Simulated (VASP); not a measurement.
# CrBr2 (C2/m) in VASP: a series of runs, part 2 of 2

VASP 6.6.1. The steps go on from the part before.

### 3 Single point, PBEsol+U, collinear spin, twin_end start

Contents of INCAR:

```
SYSTEM = CrBr2
PREC     = Accurate       ! precision mode
ENCUT    = 520            ! plane-wave cutoff, eV
EDIFF    = 1E-6           ! SCF threshold, eV
ISMEAR   = -1             ! smearing method
SIGMA    = 0.05           ! smearing width, eV
LREAL    = .FALSE.        ! projectors in reciprocal space
LASPH    = .TRUE.         ! aspherical terms in the spheres
NELM     = 150            ! most SCF steps
ALGO     = Normal         ! electronic algorithm
ISIF     = 2              ! what is computed and relaxed
LWAVE    = .FALSE.        ! write WAVECAR
LCHARG   = .FALSE.        ! write CHGCAR
ISPIN    = 2              ! spin polarisation
MAGMOM   = 3.97 -3.97 -0.01 0.01 -0.01 0.01 ! initial moments
LORBIT   = 11             ! projections on sites
LMAXMIX  = 4              ! l up to which the mixer works
LDAU     = .TRUE.         ! DFT+U
LDAUTYPE = 2            
LDAUL    = 2 -1           ! shell
LDAUU    = 5.25 0         ! U, eV
LDAUJ    = 0 0          
LDAUPRINT= 1            
GGA      = PS             ! functional
NBANDS   = 39             ! bands
KPAR     = 4
```

Contents of KPOINTS:

```
Automatic mesh
0
G
  7 5 5
  0 0 0
```

Contents of POSCAR:

```
CrBr2
1.0
    3.7446690000     -1.8310550000      0.0000000000
    3.7446690000      5.4931650000      0.0000000000
    3.0178220000      1.8310550000      6.4659460000
Cr Br
2 4
Direct
    0.0000000000      0.0000000000      0.0000000000
    0.5000000000      0.5000000000      0.0000000000
    0.8520470000      0.2062730000      0.2332280000
    0.3520470000      0.7062730000      0.2332280000
    0.1479530000      0.7937270000      0.7667720000
    0.6479530000      0.2937270000      0.7667720000
```

Potentials or basis: VASP PAW PBE potentials, release 64 (Cr_pv, Br).

Run with:

```console
> cat potpaw_PBE.64/Cr_pv/POTCAR potpaw_PBE.64/Br/POTCAR > POTCAR
> mpirun -np 4 vasp_std > vasp.out
```

OUTCAR:

```text
SYSTEM = CrBr2
   PREC = Accurate
   ENCUT = 520
   EDIFF = 1E-6
   ISMEAR = -1
   LREAL = .FALSE.
   LASPH = .TRUE.
   NELM = 150
   ISIF = 2
   ISPIN = 2
   LORBIT = 11
   GGA = PS

 ion  position               nearest neighbor table
   1  0.000  0.000  0.000-   4 2.55   6 2.55   5 2.55   3 2.55
   2  0.500  0.500  0.000-   3 2.55   5 2.55   4 2.55   6 2.55
   3  0.852  0.206  0.233-   2 2.55   1 2.55
   4  0.352  0.706  0.233-   1 2.55   2 2.55
   5  0.148  0.794  0.767-   2 2.55   1 2.55
   6  0.648  0.294  0.767-   1 2.55   2 2.55

  LATTYP: Found a triclinic cell.
 ALAT       =     7.4664458672
 B/A-ratio  =     1.0810908829
 C/A-ratio  =     1.3247925164
 COS(alpha) =     0.0002437868
 COS(beta)  =     0.4171162447
 COS(gamma) =     0.8588919680

  Lattice vectors:

 A1 = (  -0.7268470000,  -3.6621100000,   6.4659460000)
 A2 = (  -4.4715160000,  -1.8310550000,   6.4659460000)
[... 2293 lines left out ...]
  -------------------------------------------------------------------------------------
  Total       -1.0024935      0.6857418      0.7279113     -0.0480762     -0.0126595      1.2151158
  in kB       -9.0570184      6.1953279      6.5763082     -0.4343437     -0.1143720     10.9779529
  external PRESSURE =       1.2382059 kB  Pullay stress =       0.0000000 kB

 VOLUME and BASIS-vectors are now :
 -----------------------------------------------------------------------------
  energy-cutoff  :      520.00
  volume of cell :      177.34
      direct lattice vectors                 reciprocal lattice vectors
     3.744669000 -1.831055000  0.000000000     0.200284725 -0.136533310 -0.054813889
     3.744669000  5.493165000  0.000000000     0.066761575  0.136533310 -0.069823433
     3.017822000  1.831055000  6.465946000     0.000000000  0.000000000  0.154656411

 POSITION                                       TOTAL-FORCE (eV/Angst)
 -----------------------------------------------------------------------------------
      0.00000      0.00000      0.00000        -0.000000      0.000000      0.000000
      3.74467      1.83106      0.00000        -0.000000      0.000000      0.000000
      4.66690      0.00000      1.50804         0.198393     -0.001907      0.116260
      4.66690      3.66211      1.50804         0.198393     -0.001907      0.116260
      5.84026      5.49316      4.95791        -0.198393      0.001907     -0.116260
      5.84026      1.83105      4.95791        -0.198393      0.001907     -0.116260
 -----------------------------------------------------------------------------------
    total drift:                               -0.000000     -0.000000     -0.000000

  FREE ENERGIE OF THE ION-ELECTRON SYSTEM (eV)
  ---------------------------------------------------
  free  energy   TOTEN  =       -27.3444667014 eV

  energy  without entropy=      -27.3444667014  energy(sigma->0) =      -27.34446670

 total charge

# of ion       s       p       d       tot
------------------------------------------
    1        0.219   6.159   4.090  10.468
    2        0.219   6.159   4.090  10.468
    3        1.602   3.257   0.017   4.876
    4        1.602   3.257   0.017   4.876
    5        1.602   3.257   0.017   4.876
    6        1.602   3.257   0.017   4.876
--------------------------------------------------
tot          6.846  25.345   8.248  40.439

 magnetization (x)

# of ion       s       p       d       tot
------------------------------------------
    1        0.051   0.025   3.753   3.829
    2       -0.051  -0.025  -3.753  -3.829
    3       -0.001  -0.006  -0.001  -0.008
    4        0.001   0.006   0.001   0.008
    5       -0.001  -0.006  -0.001  -0.008
    6        0.001   0.006   0.001   0.008
--------------------------------------------------
tot          0.000   0.000   0.000   0.000
```

stdout:

```text
POSCAR found type information on POSCAR CrBr
 POSCAR found :  2 types and       6 ions
 scaLAPACK will be used
 -----------------------------------------------------------------------------
|                                                                             |
|                                                                             |
|     You enforced a specific xc type in the INCAR file but a different       |
|     I HOPE YOU KNOW WHAT YOU ARE DOING!                                     |
|                                                                             |
 -----------------------------------------------------------------------------

 LDA part: xc-table for (Slater+PW92), standard interpolation
 POSCAR, INCAR and KPOINTS ok, starting setup
 FFT: planning ... GRIDC
 FFT: planning ... GRID_SOFT
 FFT: planning ... GRID
 WAVECAR not read
 entering main loop
```

Wall time 8.7 min (4 MPI ranks of Intel Xeon Platinum 8488C (Sapphire Rapids), shared host); peak memory 0.93 GiB.

What came out:

| Item | Value |
| --- | --- |
| Free energy | -27.3445 eV |
| Pressure | 0.1 GPa |
| Largest force | 0.230 eV/Å |
| Band gap on the k mesh | 2.87 eV |
| Net moment | 0.00 μB per cell |
| Site moments | Cr +3.83, -3.83; Br -0.01, +0.01 μB |
| Valence electrons inside the program's atomic spheres | Cr 10.47; Br 4.88 |

Forces on the atoms (eV/Å):
```
Cr   0.000  0.000  0.000
Cr   0.000  0.000  0.000
Br   0.198 -0.002  0.116
Br   0.198 -0.002  0.116
Br  -0.198  0.002 -0.116
Br  -0.198  0.002 -0.116
```

Stress tensor (GPa, compression positive):
```
-0.91 -0.04  1.10
-0.04  0.62 -0.01
 1.10 -0.01  0.66
```

Levels at points of the mesh, in eV from the valence-band top:
Spin up:
| k point | band 24 | band 25 | band 26 | band 27 | band 28 | band 29 |
| --- | --- | --- | --- | --- | --- | --- |
| (0.00, 0.00, 0.00) | -0.72 | -0.63 | -0.10 | 3.32 | 3.92 | 5.15 |
Spin down:
```tsv
k point	band 23	band 24	band 25	band 26	band 27	band 28	band 29	band 30
(0.00, 0.00, 0.00)	-0.73	-0.72	-0.63	-0.10	3.32	3.92	5.15	5.41
```

Eigenvalues of the final occupation matrices:
```csv
site,spin,trace,eigenvalues
site 1 d,1,3.94,0.22 0.93 0.93 0.93 0.93
site 1 d,2,0.17,0.01 0.01 0.02 0.03 0.11
site 2 d,1,0.17,0.01 0.01 0.02 0.03 0.11
site 2 d,2,3.94,0.22 0.93 0.93 0.93 0.93
```

Caveat: the PAW data sets were made with another functional, which shifts forces and pressure a little; an odd mesh through Γ misses points on the zone boundary, where band edges often lie; this functional lacks dispersion, which binds the layers, so the pressure and a relaxed spacing across them are unreliable.
